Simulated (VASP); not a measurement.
# Sound and unsound inputs on NiSb (Breithauptite)

Which changes to a sound input spoil a run on NiSb (Breithauptite), which are harmless, and which give a warning? All runs use PBE. The start is a cell from a database of measured crystal structures.

Main program and level: VASP 6.6.1; PBE, spin-polarised from a ferromagnetic start; plane waves and PAW (Ni, Sb).

### 1. Set-up

It takes space group P6_3/mmc (No. 194, hexagonal). The conventional cell has a = 3.940 Å, b = 3.940 Å, c = 5.140 Å, α = 90.00°, β = 90.00°, γ = 120.00°. Nearest to Ni lie 2 Ni at 2.57 Å and 6 Sb at 2.61 Å. Nearest to Sb lie 6 Ni at 2.61 Å. Farther neighbours are not listed.

### 2. Reference run

A single point gives energy, forces and stress at these settings. PBE, the usual starting point, adds the gradient of the density.

Input file INCAR:

```
SYSTEM = NiSb
PREC = Accurate
ENCUT = 400
EDIFF = 1E-06
NELM = 100
ISMEAR = -1
SIGMA = 0.05
LREAL = .FALSE.
ALGO = Normal
GGA = PE
NBANDS = 25
ISPIN = 2
MAGMOM = 1 1 0 0
LASPH = .TRUE.
LMAXMIX = 4
LORBIT = 11
LWAVE = .FALSE.
LCHARG = .FALSE.
KPAR = 4
ISIF = 2
```

Input file POSCAR:

```
NiSb
1.0
    3.9400000000      0.0000000000      0.0000000000
   -1.9700000000      3.4121400909      0.0000000000
    0.0000000000      0.0000000000      5.1400000000
Ni Sb
2 2
Direct
    0.0000000000      0.0000000000      0.0000000000
    0.0000000000      0.0000000000      0.5000000000
    0.3333333333      0.6666666667      0.2500000000
    0.6666666667      0.3333333333      0.7500000000
```

Input file KPOINTS:

```
Automatic mesh
0
Gamma
7 7 5
0 0 0
```

The projector-augmented-wave data sets are Ni and Sb (PBE family, release 64).

Started as:

```console
> mpirun -np 4 vasp_std
```

The log of the run:

```text
[banner, memory and clock lines left out]
running    4 mpi-ranks, on    1 nodes
 distrk:  each k-point on    1 cores,    4 groups
 distr:  one band on    1 cores,    1 groups

 POSCAR found type information on POSCAR NiSb
 POSCAR found :  2 types and       4 ions
 LDA part: xc-table for (Slater+PW92), standard interpolation
 POSCAR, INCAR and KPOINTS ok, starting setup
 FFT: planning ... GRIDC
 FFT: planning ... GRID_SOFT
 FFT: planning ... GRID
 WAVECAR not read
 entering main loop
       N       E                     dE             d eps       ncg     rms          rms(c)
DAV:   1     0.152749783573E+03    0.15275E+03   -0.10138E+04  2400   0.101E+03
DAV:   2    -0.135273793256E+02   -0.16628E+03   -0.15687E+03  2523   0.240E+02
DAV:   3    -0.213888641276E+02   -0.78615E+01   -0.76757E+01  3048   0.638E+01
DAV:   4    -0.215486096682E+02   -0.15975E+00   -0.15954E+00  2727   0.883E+00
DAV:   5    -0.215539597574E+02   -0.53501E-02   -0.53498E-02  3060   0.167E+00    0.141E+01
DAV:   6    -0.244569181411E+02   -0.29030E+01   -0.22024E+01  2755   0.829E+01    0.181E+01
DAV:   7    -0.203306880329E+02    0.41262E+01   -0.93976E+00  2856   0.588E+01    0.342E+00
DAV:   8    -0.203549819777E+02   -0.24294E-01   -0.74715E-01  3269   0.752E+00    0.241E+00
DAV:   9    -0.203103669812E+02    0.44615E-01   -0.13567E-01  2866   0.574E+00    0.697E-01
DAV:  10    -0.203120518521E+02   -0.16849E-02   -0.47107E-03  3206   0.625E-01    0.327E-01
DAV:  11    -0.203123766786E+02   -0.32483E-03   -0.71867E-04  2830   0.333E-01    0.176E-01
DAV:  12    -0.203122333725E+02    0.14331E-03   -0.52088E-04  2893   0.377E-01    0.604E-02
DAV:  13    -0.203122489296E+02   -0.15557E-04   -0.53776E-05  2831   0.748E-02    0.226E-02
DAV:  14    -0.203122490931E+02   -0.16355E-06   -0.61474E-06  2896   0.235E-02
   1 F= -.20312249E+02 E0= -.20305022E+02  d E =-.144540E-01  mag=     0.0004
```

The job ended after 13 s (4 MPI ranks of Intel Xeon 6975P-C (Granite Rapids), shared host; peak memory 0.82 GiB; 41 s of CPU time).

The logs omit lines about the potential files and the build; timing stands in the text.

Parts of OUTCAR (step 2):

```text
ion  position               nearest neighbor table
   1  0.000  0.000  0.000-   2 2.57   2 2.57   4 2.61   3 2.61   3 2.61   4 2.61   4 2.61   3 2.61

  LATTYP: Found a hexagonal cell.
 ALAT       =     3.9400000000
 C/A-ratio  =     1.3045685279

 Subroutine GETGRP returns: Found 24 space group operations
 (whereof 12 operations were pure point group operations)

The static configuration has the point symmetry D_3d.
 The point group associated with its full space group is D_6h.

 Found     24 irreducible k-points:

   k-points           NKPTS =     24   k-points in BZ     NKDIM =     24   number of bands    NBANDS=     25

   dimension x,y,z NGX =    28 NGY =   28 NGZ =   36
   dimension x,y,z NGXF=    56 NGYF=   56 NGZF=   72

   ENCUT  =  400.0 eV  29.40 Ry    5.42 a.u.   6.43  6.43  8.38*2*pi/ulx,y,z

   NELECT =      30.0000    total number of electrons

 k-points in reciprocal lattice and weights: Automatic mesh
   0.00000000  0.00000000  0.00000000       0.004
   0.14285714  0.00000000  0.00000000       0.024
   0.28571429  0.00000000  0.00000000       0.024
   0.42857143 -0.00000000  0.00000000       0.024
   0.14285714  0.14285714  0.00000000       0.024
   0.28571429  0.14285714  0.00000000       0.049
   0.42857143  0.14285714  0.00000000       0.024
   0.28571429  0.28571429  0.00000000       0.024
   0.00000000  0.00000000  0.20000000       0.008
[...]
0.42857143  0.14285714  0.40000000       0.049
   0.28571429  0.28571429  0.40000000       0.049

 average (electrostatic) potential at core
       1 -81.5921       2 -81.5921       3 -83.1236       4 -83.1236

 E-fermi :   9.9009

 spin component 1
 k-point     1 :       0.0000    0.0000    0.0000
  band No.  band energies     occupation
    ...
      9       7.8202      1.00000
     10       7.8202      1.00000
     11       8.5942      1.00000
     12       8.5942      1.00000
     13       9.8830      0.58872
     14      10.5107      0.00001
     15      10.5107      0.00001
     16      12.3816      0.00000
     17      12.3816      0.00000
     18      13.0577      0.00000
    ...

 k-point     2 :       0.1429    0.0000    0.0000
  band No.  band energies     occupation
    ...
     11       8.5800      1.00000
     12       8.5958      1.00000
     13       9.0846      1.00000
     14       9.7589      0.94479
     15       9.8008      0.88106
     16      11.5045      0.00000
     17      13.0320      0.00000
     18      13.4666      0.00000
     19      14.5655      0.00000
     20      15.5145      0.00000
    ...

 k-point     3 :       0.2857    0.0000    0.0000
  band No.  band energies     occupation
    ...
     11       8.0905      1.00000
     12       8.5524      1.00000
     13       8.6002      1.00000
     14       8.7052      1.00000
     15       9.4453      0.99989
     16      10.4850      0.00001
     17      12.0710      0.00000
     18      13.6439      0.00000
     19      13.8771      0.00000
     20      15.8669      0.00000
    ...

 k-point     4 :       0.4286   -0.0000    0.0000
  band No.  band energies     occupation
    ...
     12       8.0596      1.00000
     13       8.5269      1.00000
     14       8.5857      1.00000
     15       8.6058      1.00000
     16       9.6727      0.98969
     17      11.1422      0.00000
     18      13.4018      0.00000
     19      13.8464      0.00000
     20      15.3325      0.00000
     21      15.3955      0.00000
    ...

 k-point     5 :       0.1429    0.1429    0.0000
  band No.  band energies     occupation
    ...
     11       8.1710      1.00000
     12       8.5624      1.00000
     13       8.5959      1.00000
     14       8.8896      1.00000
     15       9.6195      0.99642
     16      11.8181      0.00000
     17      12.1623      0.00000
     18      12.5585      0.00000
     19      14.7908      0.00000
     20      15.1430      0.00000
    ...

 k-point     6 :       0.2857    0.1429    0.0000
  band No.  band energies     occupation
    ...
     11       8.0862      1.00000
     12       8.3082      1.00000
     13       8.5454      1.00000
     14       8.5958      1.00000
     15       9.1189      1.00000
     16      10.5846      0.00000
     17      11.2327      0.00000
     18      12.2479      0.00000
     19      13.8059      0.00000
     20      14.4675      0.00000
    ...

  Total        1.0268763      1.0268763      0.8412211      0.0000000      0.0000000      0.0000000
  in kB       23.8090747     23.8090747     19.5044872      0.0000000      0.0000000      0.0000000
  external PRESSURE =      22.3742122 kB  Pullay stress =       0.0000000 kB

  energy-cutoff  :      400.00
  volume of cell :       69.10
      direct lattice vectors                 reciprocal lattice vectors
     3.940000000  0.000000000  0.000000000     0.253807107  0.146535601  0.000000000
    -1.970000000  3.412140091  0.000000000     0.000000000  0.293071203  0.000000000
     0.000000000  0.000000000  5.140000000     0.000000000  0.000000000  0.194552529

 POSITION                                       TOTAL-FORCE (eV/Angst)
 -----------------------------------------------------------------------------------
      0.00000      0.00000      0.00000         0.000000      0.000000      0.000000
      0.00000      0.00000      2.57000         0.000000      0.000000      0.000000
     -0.00000      2.27476      1.28500        -0.000000      0.000000     -0.000000
      1.97000      1.13738      3.85500         0.000000      0.000000      0.000000
 -----------------------------------------------------------------------------------
    total drift:                               -0.000000      0.000000      0.000000

  FREE ENERGIE OF THE ION-ELECTRON SYSTEM (eV)
  ---------------------------------------------------
  free  energy   TOTEN  =       -20.3122490931 eV

  energy  without entropy=      -20.2977951153  energy(sigma->0) =      -20.30502210

 total charge
# of ion       s       p       d       tot
------------------------------------------
    1        0.447   0.477   8.458   9.382
    2        0.447   0.477   8.458   9.382
    3        1.132   1.218   0.074   2.424
    4        1.132   1.218   0.074   2.424
--------------------------------------------------
tot          3.159   3.389  17.064  23.612

 magnetization (x)
# of ion       s       p       d       tot
------------------------------------------
    1       -0.000  -0.000   0.000   0.000
    2       -0.000  -0.000   0.000   0.000
    3        0.000  -0.000  -0.000  -0.000
    4        0.000  -0.000  -0.000  -0.000
--------------------------------------------------
tot          0.000  -0.000   0.001   0.001

[... 6 further parts left out ...]
```

The moments of the start collapse, so the state is non-magnetic; other starts or orders were not tried. The k-mesh is coarse for a metal. At this level the cell is under a pressure of 2.2 GPa, so at these settings it is away from equilibrium.

This step gave:

```
SCF cycles              : 14
electrons               : 30
bands                   : 25
irreducible k-points    : 24
symmetry operations     : 24
free energy (TOTEN)     : -20.31 eV
energy at zero smearing : -20.31 eV
Fermi energy            : 9.901 eV
pressure                : 2.237 GPa
metallic                : yes
```

The spin moment in the PAW sphere vanishes on all atoms.

The pressure is 2.24 GPa and the largest force 0.000 eV/Å, so the cell is not at a minimum at these settings.

### 3. A single point (PBE), changed input

A single point gives energy, forces and stress at these settings. Some settings are moved from the usual, to see what they do.

Changes to INCAR since step 2:

```diff
@@ -20 +20,2 @@
 ISIF = 2
+ADDGRID = .TRUE.
```

POSCAR is that of step 2.

KPOINTS is that of step 2.

Started as:

```console
> mpirun -np 4 vasp_std
```

The log of the run:

```text
[... set-up lines as in an earlier step ...]
 entering main loop
       N       E                     dE             d eps       ncg     rms          rms(c)
DAV:   1     0.152749771973E+03    0.15275E+03   -0.10138E+04  2400   0.101E+03
DAV:   2    -0.135273889531E+02   -0.16628E+03   -0.15687E+03  2523   0.240E+02
DAV:   3    -0.213888736389E+02   -0.78615E+01   -0.76757E+01  3048   0.638E+01
DAV:   4    -0.215486191877E+02   -0.15975E+00   -0.15954E+00  2727   0.883E+00
DAV:   5    -0.215539692759E+02   -0.53501E-02   -0.53498E-02  3060   0.167E+00    0.141E+01
DAV:   6    -0.244569145531E+02   -0.29029E+01   -0.22024E+01  2755   0.829E+01    0.181E+01
DAV:   7    -0.203306908579E+02    0.41262E+01   -0.93976E+00  2856   0.588E+01    0.342E+00
DAV:   8    -0.203549844769E+02   -0.24294E-01   -0.74715E-01  3269   0.752E+00    0.241E+00
DAV:   9    -0.203103694764E+02    0.44615E-01   -0.13567E-01  2866   0.574E+00    0.697E-01
DAV:  10    -0.203120543698E+02   -0.16849E-02   -0.47107E-03  3206   0.625E-01    0.327E-01
DAV:  11    -0.203123791905E+02   -0.32482E-03   -0.71866E-04  2830   0.333E-01    0.176E-01
DAV:  12    -0.203122358821E+02    0.14331E-03   -0.52089E-04  2893   0.377E-01    0.604E-02
DAV:  13    -0.203122514406E+02   -0.15559E-04   -0.53776E-05  2831   0.748E-02    0.226E-02
DAV:  14    -0.203122516021E+02   -0.16143E-06   -0.61474E-06  2896   0.235E-02
   1 F= -.20312252E+02 E0= -.20305025E+02  d E =-.144539E-01  mag=     0.0004
```

Run time: 35 s. Hardware: 4 MPI ranks; peak memory 1.1 GiB.

From OUTCAR (step 3):

```text
 Found     24 irreducible k-points:

   NELECT =      30.0000    total number of electrons

 E-fermi :   9.9009

 spin component 1
 k-point     1 :       0.0000    0.0000    0.0000
  band No.  band energies     occupation
    ...
      9       7.8202      1.00000
     10       7.8202      1.00000
     11       8.5942      1.00000
     12       8.5942      1.00000
     13       9.8830      0.58874
     14      10.5107      0.00001
     15      10.5107      0.00001
     16      12.3816      0.00000
     17      12.3816      0.00000
     18      13.0577      0.00000
    ...

 k-point     2 :       0.1429    0.0000    0.0000
  band No.  band energies     occupation
    ...
     11       8.5800      1.00000
     12       8.5958      1.00000
     13       9.0846      1.00000
     14       9.7589      0.94479
     15       9.8008      0.88107
     16      11.5045      0.00000
     17      13.0320      0.00000
     18      13.4666      0.00000
     19      14.5655      0.00000
     20      15.5145      0.00000
    ...

 spin component 2
 k-point     1 :       0.0000    0.0000    0.0000
  band No.  band energies     occupation
    ...
      9       7.8209      1.00000
     10       7.8209      1.00000
     11       8.5949      1.00000
     12       8.5949      1.00000
     13       9.8841      0.58306
     14      10.5108      0.00001
     15      10.5108      0.00001
     16      12.3821      0.00000
     17      12.3821      0.00000
     18      13.0580      0.00000
    ...

  Total        1.0282602      1.0282602      0.8413802      0.0000000     -0.0000000      0.0000000
  in kB       23.8411619     23.8411619     19.5081754      0.0000000     -0.0000000      0.0000000
  external PRESSURE =      22.3968331 kB  Pullay stress =       0.0000000 kB

 POSITION                                       TOTAL-FORCE (eV/Angst)
 -----------------------------------------------------------------------------------
      0.00000      0.00000      0.00000         0.000000      0.000000     -0.000000
      0.00000      0.00000      2.57000         0.000000      0.000000     -0.000000
     -0.00000      2.27476      1.28500         0.000000     -0.000000     -0.000000
      1.97000      1.13738      3.85500        -0.000000      0.000000      0.000000
 -----------------------------------------------------------------------------------
    total drift:                               -0.000000      0.000000      0.000000

  FREE ENERGIE OF THE ION-ELECTRON SYSTEM (eV)
  ---------------------------------------------------
  free  energy   TOTEN  =       -20.3122516021 eV

  energy  without entropy=      -20.2977977400  energy(sigma->0) =      -20.30502467

[... 21 parts as in an earlier step ...]
```

ALGO acts on the way to self-consistency or on speed; a fully converged result doesn't depend on them, though slow mixing can meet EDIFF with the stress still off.

This step gave:

```yaml
pressure: 2.240 GPa
```

Energy and pressure equal those of the reference run, within 0.01 meV an atom and 0.01 GPa.

### 4. Self-consistent run (PBE), changed input

This run is made with a changed input; what comes of it follows.

Changes to INCAR since step 3:

```diff
@@ -4,3 +4,3 @@
 EDIFF = 1E-06
-NELM = 100
+NELM = 96
 ISMEAR = -1
@@ -12,3 +12,3 @@
 ISPIN = 2
-MAGMOM = 1 1 0 0
+MAGMOM = 1.0 1.0 1.0
 LASPH = .TRUE.
@@ -20,2 +20 @@
 ISIF = 2
-ADDGRID = .TRUE.
```

POSCAR is that of step 3.

KPOINTS is that of step 3.

Started as:

```console
> mpirun -np 4 vasp_std
```

The log of the run:

```text
running    4 mpi-ranks, on    1 nodes
[...]
-----------------------------------------------------------------------------
|                                                                             |
|     EEEEEEE  RRRRRR   RRRRRR   OOOOOOO  RRRRRR      ###     ###     ###     |
|     E        R     R  R     R  O     O  R     R     ###     ###     ###     |
|     E        R     R  R     R  O     O  R     R     ###     ###     ###     |
|     EEEEE    RRRRRR   RRRRRR   O     O  RRRRRR       #       #       #      |
|     E        R   R    R   R    O     O  R   R                               |
|     E        R    R   R    R   O     O  R    R      ###     ###     ###     |
|     EEEEEEE  R     R  R     R  OOOOOOO  R     R     ###     ###     ###     |
|                                                                             |
|     ERROR: You have set 3 value(s) for MAGMOM; however for                  |
|     spin-polarized calculations (ISPIN=2), MAGMOM has to be a list of       |
|     NIONS values. NIONS=4 in your calculation.                              |
|                                                                             |
|       ---->  I REFUSE TO CONTINUE WITH THIS SICK JOB ... BYE!!! <----       |
|                                                                             |
 -----------------------------------------------------------------------------

1
1
1
1
```

It took 4.8 s on 4 MPI ranks.

VASP stopped before it finished a first electronic cycle.

VASP's message: “ERROR: You have set 3 value(s) for MAGMOM; however for spin-polarized calculations (ISPIN=2), MAGMOM has to be a list of”. No number of this run is used.

The fault in the input: wrong count of starting moments (ISPIN = 2 and MAGMOM = "1.0 1.0 1.0"). MAGMOM needs one number an atom.

(Part 1 of 3 ends here.)

[Lines on the potential files, build, host, timing and source positions are cut from VASP's logs without a mark.]

[Logs are printed without paths, hosts, clocks, repeated set-up lines and the standing remarks that a program may print on its own settings, such as how far it seeks lower states.]

[Hosts, paths, dates, database ids (printed as entryN), source tags and the programs' standing remarks are cut or masked in the printed files.]

[A measured line is paired with the nearest computed mode of its activity, which favours agreement.]

[In band tables of VASP the shares of atoms and orbitals are scaled to a sum of 1 inside the atoms' spheres.]
